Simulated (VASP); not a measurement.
Here is the system:

CaF2 has the cubic space group Fm-3m (No. 225), the fluorite structure, Pearson symbol cF12. Lattice parameters: a = 5.4442 Å, b = 5.4442 Å, c = 5.4442 Å, α = 90.00°, β = 90.00°, γ = 90.00°. Ca on 4a sees 8 F at 2.357 Å (cubic). F on 8c sees 4 Ca at 2.357 Å (tetrahedral). (Neighbours: up to the widest gap in distance over summed covalent radii, below 1.35, at either atom; cation-cation and far metal-metal contacts left out.)
(The calculation used a cell of 3 atoms; values per cell refer to that cell.)

Calculation: SCAN meta-GGA, VASP's PBE PAW potentials (set 64) (plane waves; VASP). Run with 520 eV cut-off, 7×7×7 Γ-centred mesh, Gaussian smearing of 0.050 eV, potentials Ca_sv F.

Task: Give the energy at these volumes per atom, relative to the lowest: 12.65, 13.05, 13.46, 13.86, 14.27 Å³.

Result: 14.6, 3.6, 0.0, 3.7, 13.5 meV/atom. A third-order Birch-Murnaghan fit gives B0 = 92.5 GPa. Its pressure derivative isn't given, since small numerical noise in five such energies shifts it strongly.

Measured: bulk modulus 83.0 GPa (computed value off by +11.5 %), as given by On the Morphology of Group II Metal Fluoride Nanocrystals at Finite Temperature and Partial Pressure of HF, PMC6154342; a 5.466 Å (computed value off by -0.4 %), as given by M. Råsander et al., The Journal of Chemical Physics (2015), arXiv:1505.02379. The calculation is for a static lattice, while the measured bulk modulus, a hold thermal and zero-point effects, which are part of the difference.

The compound is CaF2 in the fluorite structure. It was relaxed first.
